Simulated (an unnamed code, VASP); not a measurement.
# NaNiO2 in two plane-wave programs, part 2 of 2

One calculation is typed for both programs; each brings its own data sets and cutoff. How far apart do they land?

VASP 6.6.1 and the unnamed code.

So far: The structure; VASP: relaxation of cell and atoms, r2SCAN.

## 3. The unnamed code: relaxation of cell and atoms, r2SCAN

Level of this step: the unnamed code beside VASP: Kohn-Sham DFT, plane waves, r2SCAN (unnamed code).

The unnamed code runs on its default PAW (the set named soft_2) files.

The same cell, functional, mesh and smearing now go to the unnamed code, which takes its cutoff from its data sets.

File input.yaml:

```yaml
crystal:
  lattice:
    - [1.4725919176, 0.85020134, 5.1728483878]
    - [-1.4725919176, 0.85020134, 5.1728483878]
    - [0.0, -1.70040268, 5.1728483878]
  atoms:
    - { symbol: Na, position: [0.5, 0.5, 0.5], spin: 0.01 }
    - { symbol: Ni, position: [0.0, 0.0, 0.0], spin: 1.01 }
    - { symbol: O, position: [0.26896567, 0.26896567, 0.26896567], spin: -0.01 }
    - { symbol: O, position: [0.73103433, 0.73103433, 0.73103433], spin: -0.01 }
hamiltonian:
  xc: r2scan
  pseudopotentials: { kind: paw }
magnetization:
  spin_polarized: true
kpoints:
  mp_grid: { grid: [10, 10, 10] }
scf:
  occupations: { method: fermi_dirac, width: 0.05 }
relax:
  f_tol: 0.01
  max_steps: 60
  cell: { stress_tol: 0.05 }
output:
  forces: true
  stress: true
  write_density: true
  write_potential: true
  elf: true
  volumetric_format: npy
```

On the command line:

```sh
$ dft run input.yaml --threads 4 --pin off --max-ram 9216MiB --backend cpu --events-out ev --progress --plain --runs-dir out
```

Numbers of over 12 decimals in the logs are rounded to 6 here.

What it wrote:

```text
basis.fft_grid_basis auto: the FFT boxes are laid along the combinations [[1, -1, 0], [0, 1, 0], [0, -1, 1]] of the cell's own vectors, 2.945, 5.445 and 2.945 Å long. The dense box has 24×40×24 points. Along the cell's own vectors, as sized, it would have 40×40×40, 2.78 times as many. Of the 12 symmetry operations that the crystal satisfies within crystal.symmetry.tolerance (time reversal apart; of a slab, those that [...]
Engine: dft, x86_64-unknown-linux-gnu
Pseudopotentials: kind: paw
Pseudopotential: Na, paw, valence charge 9, recommended cutoff 500 eV (meta_gga), Na.paw
Pseudopotential: Ni, paw, valence charge 18, recommended cutoff 500 eV (meta_gga), Ni.paw
Pseudopotential: O, paw, valence charge 6, recommended cutoff 500 eV (meta_gga), O.paw
Functional definition: r2SCAN
  parameter k0 = 0.174
  parameter k1 = 0.065
  parameter a1 = 4.9479
  exchange = r2scan_x(k0 = k0, k1 = k1, a1 = a1)
  correlation = r2scan_c
Crystal: 4 atoms, lattice volume = 38.858 Å³
Basis set: ecut = 500 eV, 1003 PW (Γ), FFT grids on a1−a2, a2, −a2+a3, exchange–correlation on 96×160×96 points (64 copies of the dense FFT grid, shifted against one another)
Bands: 25, of which v1, the nominal top of the filled ones, is band 20 counted from 1 (19 counted from 0)
Symmetry: 12 space group operations
Space group: R-3m (ITA 166), of the structure as read, at distance tolerance 3.4e-5 Å
Magnetic group: BNS 166.97 (UNI 1327), of the structure as read, at distance tolerance 3.4e-5 Å
k-points: 116 of 1000
Non-local potential: Na, projectors of the file, l = 0: 3, l = 1: 2, l = 2: 1
Non-local potential: Ni, projectors of the file, l = 0: 3, l = 1: 2, l = 2: 3, l = 3: 1
Non-local potential: O, projectors of the file, l = 0: 2, l = 1: 2, l = 2: 1
PAW form: soft (Blöchl's): semilocal exchange-correlation on the pseudo side does not see the compensation charge
PAW frozen core: Na, regenerated for the run's functional (the file was generated under x = pbe(κ = 0.804, μ = 0.219515), c = pbe(β = 0.066725))
PAW frozen core: Ni, regenerated for the run's functional (the file was generated under x = pbe(κ = 0.804, μ = 0.219515), c = pbe(β = 0.066725))
PAW frozen core: O, regenerated for the run's functional (the file was generated under x = pbe(κ = 0.804, μ = 0.219515), c = pbe(β = 0.066725))
PAW one-centre angular grid: Na, 302 points (default); XC on 339 of its mesh's 2595 points in the sphere
PAW one-centre angular grid: Ni, 590 points (default); XC on 160 Gauss nodes
PAW one-centre angular grid: O, 302 points (default); XC on 160 Gauss nodes
Initial density: superposition of atomic densities (chi_scale 0.1, normalization cell, long waves kept (reshape's long-wave potential 0.11 eV rms))
Starting moments: Σ|m| = 1.04 μB on 4 of 4 sites
Initial wavefunctions: pseudopotential atomic-orbital guess
Functional: x = r2scan, c = r2scan; τ floored in thin density (d = 2e-4 eV/Å³)
SCF iter   1: F=—  HF=-8469.057921 eV  |F-HF|=—  |Δ(HF+E_count)|=         —  Δρ=1.13e-1 (↑9.00e-2 ↓1.13e-1)  dr2=1.06e1  dr2_τ=2.06e-2  dr2_m=1.21e-1  M=0.977 μB ∫|m|=0.983 μB  β_m=1.00  ethr=3.10e-3  ⟨swp⟩=5.4  Hψ=22757  notcnv=0
Mixer restart at iter 1: flushing history
preconditioner: auto → Kerker (q_TF=auto, 2.730 Å⁻¹)  [metal: Δε(μ)=0.002 eV  Ē_g=18.075 eV  σ=0.050 eV  W_gap=0.01  n_scr=16 (ndim 8)  ℏωp=32.1 eV  f_vac=0.000  D(μ)=1.78/eV (n_scr^D=16)]
spin=Collinear: Kerker preconditioning applied to the charge; magnetization (m = ρ↑ − ρ↓) channel mixes plain (no charge-response kernel on spin).
SCF iter   2: F=—  HF=-8468.772605 eV  |F-HF|=—  |Δ(HF+E_count)|=   2.85e-1  Δρ=4.46e-2 (↑4.46e-2 ↓4.27e-2)  dr2=2.02e0  dr2_τ=2.74e-2  dr2_m=1.87e-2  M=1.000 μB ∫|m|=1.048 μB  β_m=1.00  ethr=3.10e-3  ⟨swp⟩=3.0  Hψ=14305  notcnv=0  defer=54  κ⁻¹=1.0e0(r=1)
SCF iter   3: F=—  HF=-8469.769166 eV  |F-HF|=—  |Δ(HF+E_count)|=   9.97e-1  Δρ=2.33e-2 (↑2.32e-2 ↓2.33e-2)  dr2=6.09e-1  dr2_τ=5.55e-3  dr2_m=2.95e-4  M=1.000 μB ∫|m|=1.075 μB  β_m=1.00  ethr=3.10e-3  ⟨swp⟩=2.2  Hψ=9053  notcnv=0  defer=75  κ⁻¹=3.1e-2(r=2)
SCF iter   4: F=—  HF=-8470.885472 eV  |F-HF|=—  |Δ(HF+E_count)|=    1.12e0  Δρ=1.54e-2 (↑1.40e-2 ↓1.54e-2)  dr2=3.19e-1  dr2_τ=1.94e-3  dr2_m=8.73e-4  M=1.000 μB ∫|m|=1.088 μB  β_m=1.00  ethr=1.56e-3  ⟨swp⟩=2.9  Hψ=9841  notcnv=0  defer=93  κ⁻¹=5.4e-3(r=3)
SCF iter   5: F=—  HF=-8471.413808 eV  |F-HF|=—  |Δ(HF+E_count)|=   5.28e-1  Δρ=8.71e-3 (↑6.38e-3 ↓8.71e-3)  dr2=1.34e-1  dr2_τ=5.13e-4  dr2_m=1.84e-3  M=1.000 μB ∫|m|=1.114 μB  β_m=1.00  ethr=8.18e-4  ⟨swp⟩=2.8  Hψ=9917  notcnv=0  defer=93  κ⁻¹=1.8e-3(r=4)
SCF iter   6: F=—  HF=-8471.358950 eV  |F-HF|=—  |Δ(HF+E_count)|=         —  Δρ=6.38e-3 (↑5.76e-3 ↓6.38e-3)  dr2=5.98e-2  dr2_τ=4.06e-4  dr2_m=1.93e-3  M=1.000 μB ∫|m|=1.155 μB  β_m=1.00  ethr=3.45e-4  ⟨swp⟩=2.2  Hψ=10104  notcnv=0  defer=162
Mixer restart at iter 6: flushing history
SCF iter   7: F=—  HF=-8471.366439 eV  |F-HF|=—  |Δ(HF+E_count)|=   7.49e-3  Δρ=4.41e-3 (↑4.41e-3 ↓4.38e-3)  dr2=4.10e-2  dr2_τ=2.44e-4  dr2_m=6.93e-5  M=1.000 μB ∫|m|=1.163 μB  β_m=1.00  ethr=1.53e-4  ⟨swp⟩=1.7  Hψ=6275  notcnv=0  defer=162  κ⁻¹=1.0e0(r=1)
[...]
SCF iter  16: F=—  HF=-8471.389772 eV  |F-HF|=—  |Δ(HF+E_count)|=   4.54e-6  Δρ=2.73e-5 (↑2.73e-5 ↓2.37e-5)  dr2=6.63e-7  dr2_τ=8.08e-9  dr2_m=8.07e-9  M=1.000 μB ∫|m|=1.151 μB  β_m=1.00  ethr=6.45e-9  ⟨swp⟩=2.2  Hψ=9408  notcnv=0  defer=160  κ⁻¹=6.4e-5(r=8)
SCF iter  17: F=—  HF=-8471.389772 eV  |F-HF|=—  |Δ(HF+E_count)|=   8.79e-8  Δρ=1.16e-5 (↑1.13e-5 ↓1.16e-5)  dr2=9.11e-8  dr2_τ=2.10e-9  dr2_m=1.49e-9  M=1.000 μB ∫|m|=1.151 μB  β_m=1.00  ethr=1.70e-9  ⟨swp⟩=2.0  Hψ=9467  notcnv=0  defer=160  κ⁻¹=3.9e-6(r=8)
SCF iter  18: F=—  HF=-8471.389772 eV  |F-HF|=—  |Δ(HF+E_count)|=   2.05e-7  Δρ=7.61e-6 (↑7.61e-6 ↓7.17e-6)  dr2=3.63e-8  dr2_τ=6.38e-10  dr2_m=9.44e-11  M=1.000 μB ∫|m|=1.151 μB  β_m=1.00  ethr=2.34e-10  ⟨swp⟩=1.9  Hψ=7923  notcnv=0  defer=160  κ⁻¹=1.2e-5(r=8)
SCF iter  19: F=-8471.389772 eV  HF=-8471.389772 eV  |F-HF|=1.65e-9  |Δ(HF+E_count)|=   1.68e-7  Δρ=3.12e-6 (↑3.10e-6 ↓3.12e-6)  dr2=6.13e-9  dr2_τ=7.93e-11  dr2_m=6.07e-11  M=1.000 μB ∫|m|=1.151 μB  ethr=9.32e-11  ⟨swp⟩=5.4  Hψ=35105  notcnv=0
SCF 1 converged in 19 iterations: F = -8471.389772 eV  dr2 = 6.13e-9
  greatest PAW one-centre occupation: 1.001 electrons in one spin orbital (limit 2), on the Ni atom at site 1 (counted from 0), in its partial waves of l = 1
relax step   1: F+E_penalty+E_count = -8471.38977209 eV  Δ(F+E_penalty+E_count) = +0.000e0 eV  max|allowed force component| = 4.793e-2 eV/Å  Δτ_max = 0.0000 Å  P = -0.004 GPa  Ω = 38.858 Å³  (19 SCF iters, dr2 threshold 1.00e-7 eV, accepted)
[...]
relax step   2: F+E_penalty+E_count = -8471.39001436 eV  Δ(F+E_penalty+E_count) = -2.423e-4 eV  max|allowed force component| = 2.763e-2 eV/Å  Δτ_max = 0.0016 Å  P = +0.005 GPa  Ω = 38.889 Å³  energy of the carried Pulay correction = -2.799e-5 eV  (8 SCF iters, dr2 threshold 3.57e-7 eV, accepted)
[...]
relax step   3: F+E_penalty+E_count = -8471.39005916 eV  Δ(F+E_penalty+E_count) = -4.479e-5 eV  max|allowed force component| = 1.129e-3 eV/Å  Δτ_max = 0.0020 Å  P = -0.005 GPa  Ω = 38.924 Å³  energy of the carried Pulay correction = -6.028e-5 eV  (9 SCF iters, dr2 threshold 4.77e-8 eV, accepted)
[...]
relax step   4: F+E_penalty+E_count = -8471.39011591 eV  Δ(F+E_penalty+E_count) = -5.675e-5 eV  max|allowed force component| = 1.167e-3 eV/Å  Δτ_max = 0.0000 Å  P = -0.005 GPa  Ω = 38.924 Å³  stress off target by 1.71e-2 GPa  SCF on the basis re-selected at this cell (its energy is not comparable with the rows above)  (10 SCF iters)
basis re-selected at this cell: Δ(F+E_penalty+E_count) = -5.675e-5 eV, ΔP = -0.000 GPa vs the last step (what re-selecting the basis moved, of the pressure what is left beyond the Pulay correction that the steps carried, after the strain that the cell walked since its last selection, with what the two solves' SCF thresholds leave and, on support functions, any second-order correction that the steps lacked; it is no m [...]
SCF converged after 10 iterations
Stability not checked: this state was not tested for a lower state beside it, because the mixer in use, unlike msr1, does not test its closes by its own steps (another_mixer; see scf.mixing.algorithm and scf.lower_state_search)
Magnetization: 1.0000 μB (20.0000 up, 19.0000 down)
Absolute magnetization: 1.1536 μB (∫|ρ↑−ρ↓|, with the PAW one-centre terms)
Spin contamination: 0.0733 ħ² per cell (⟨S²⟩ above its minimum at these occupations)
Per-site moments (μB) at R_I (Å): [(0.00546745, 0.961636), (0.949319, 0.812964), (0.00618079, 0.812964), (0.00618079, 0.812964)]
Free energy (F): -8471.390116 eV
Harris-Foulkes:  -8471.390116 eV  (|F-HF|=2.91e-11)
Internal energy: -8471.372324 eV  (E = F + TS)
E sigma→0 (E₀):  -8471.381220 eV
Entropy (-TS):   -0.017792 eV (-4.448 meV/atom)
Fermi energy:    9.715000 eV
--- Per-component energies (eV) ---
  E_band       = -624.275360
  E_kinetic    = 749.390171
  E_local      = -6239.800626  (includes V_loc(G=0)·N_el)
  E_nonlocal   = 849.265946
  E_hartree    = 2524.080731
  E_xc         = -262.342548
  E_vxc        = -382.507954  (∫ρ·V_xc dr)
  E_paw        = -2226.142260  (= ΣΔE_a)
  E_vpaw       = -675.196831  (= ΣTr[D̂ρ^β])
  E_aug_tail   = 0.002343  (compensation charges beyond the density's cutoff)
  E_vtau       = 26.410511  (kinetic-family band-sum trace: ∫τ·v_τ [+ j·A + Jᵃ·Aᵃ] dr)
  E_ewald      = -3865.435863
  E_core_change = -0.390218  (= ΣΔE_core)
  E_smearing   = -0.017792  (= −TS)
  E_closure    = 0.000000  (closes the sum)
  Σ components = -8471.390116   (vs F -8471.390116, Δ=0.00e0)
--- Forces (eV/Å), atoms counted from 1 ---
  atom   1  Na    -0.00000000    -0.00000000     0.00000000
  atom   2  Ni     0.00000000    -0.00000000     0.00000000
  atom   3  O      0.00000000     0.00000000     0.00116698
  atom   4  O      0.00000000    -0.00000000    -0.00116698
  max |Σ_I F_I| component: 1.70e-29 eV/Å
--- Stress (GPa, compression-positive) ---
        0.000572      -0.000000      -0.000000
       -0.000000       0.000572      -0.000000
       -0.000000      -0.000000      -0.017077
  P = ⅓ Tr σ = -0.0053 GPa (-0.053 kbar)
--- Band table (eV; the first three rows and the last of 232) ---
  k-point 0 ↑: bands = [... 16 lower, 7.8175, 7.8175, 8.0087, 10.3573, 10.3573, 14.0877, 18.1546, 20.2475, ... 1 higher]
  k-point 1 ↑: bands = [... 16 lower, 7.6800, 7.9751, 8.1691, 10.0452, 10.2905, 14.5723, 18.5723, 20.4076, ... 1 higher]
  k-point 2 ↑: bands = [... 16 lower, 7.7560, 8.0928, 8.2225, 9.4194, 10.1800, 15.7065, 19.3993, 20.8578, ... 1 higher]
  k-point 115 ↓: bands = [... 16 lower, 7.6792, 7.6792, 8.6897, 12.0841, 12.0841, 16.1504, 16.9563, 19.9153, ... 1 higher]
--- Relaxed structure (3 steps of the walk, 3 accepted, 1 SCFs on fresh bases) ---
  F+E_penalty+E_count = -8471.39011591 eV   max|allowed force component| = 1.167e-3 eV/Å   (the final SCF, on the basis selected at the relaxed cell)
  cell:  # Å, volume = 38.9244 Å³
    - [1.471562, 0.849607, 5.188890]
    - [-1.471562, 0.849607, 5.188890]
    - [0, -1.699213, 5.188890]
  atoms:
    - { symbol: Na, position: [0.5, 0.5, 0.500000] }
    - { symbol: Ni, position: [0, 0, 0] }
    - { symbol: O, position: [0.269196, 0.269196, 0.269196] }
    - { symbol: O, position: [0.730804, 0.730804, 0.730804] }
```

Wall time 12 s (4 threads of AMD EPYC 9R45, shared host); peak memory 0.72 GiB; 46 s of CPU time.

## 4. Differences

Known differences besides the potentials themselves: VASP keeps PBE cores, the unnamed code makes them for the functional; both relaxations stop at a tolerance, which leaves soft axes loose, and VASP keeps its plane-wave basis; the data sets hold 39 valence electrons in the unnamed code (default PAW (the set named soft_2) files) and 29 in VASP; the cutoff is 500 eV in the unnamed code and 560 eV in VASP; the unnamed code adds a Pulay correction to the stress that steers its cell, VASP none; site moments are counted in spheres of each program's own size. Total energies have different zeros and are not compared.

Both answers:

```csv
quantity,unnamed code,VASP,difference
volume (Å³),38.92,38.81,+0.30 %
"edge a after relaxation, in the typed setting (Å)",5.460,5.445,+0.27 %
total moment (μB),1.00,1.00,0.00
moment on Ni2 (μB),0.95,0.95,0.00
```

The walks stopped with -0.01 GPa left in the unnamed code and -0.03 GPa in VASP; each walk ends within a tolerance, so the volume difference is uncertain by about these residues over the bulk modulus, most in soft cells.

## 5. Outcome

| Item | Value |
| --- | --- |
| difference in volume (relaxation of cell and atoms, r2SCAN) | 0.30 % |

**Reading.** The difference in volume is 0.30 % (relaxation of cell and atoms, r2SCAN), within the 1.2 % picked in this series as the mark of a large difference, as far as the stopping tolerances let one tell. Such differences can come from data sets, numerical settings and the points named under the comparisons, not from the functional's error against experiment.

[Lines on the potential files, build, host, timing and source positions are cut from VASP's logs without a mark.]

[Logs are printed without paths, hosts, clocks, repeated set-up lines and the standing remarks that a program may print on its own settings, such as how far it seeks lower states.]

[Hosts, paths, dates, database ids (printed as entryN), source tags and the programs' standing remarks are cut or masked in the printed files.]
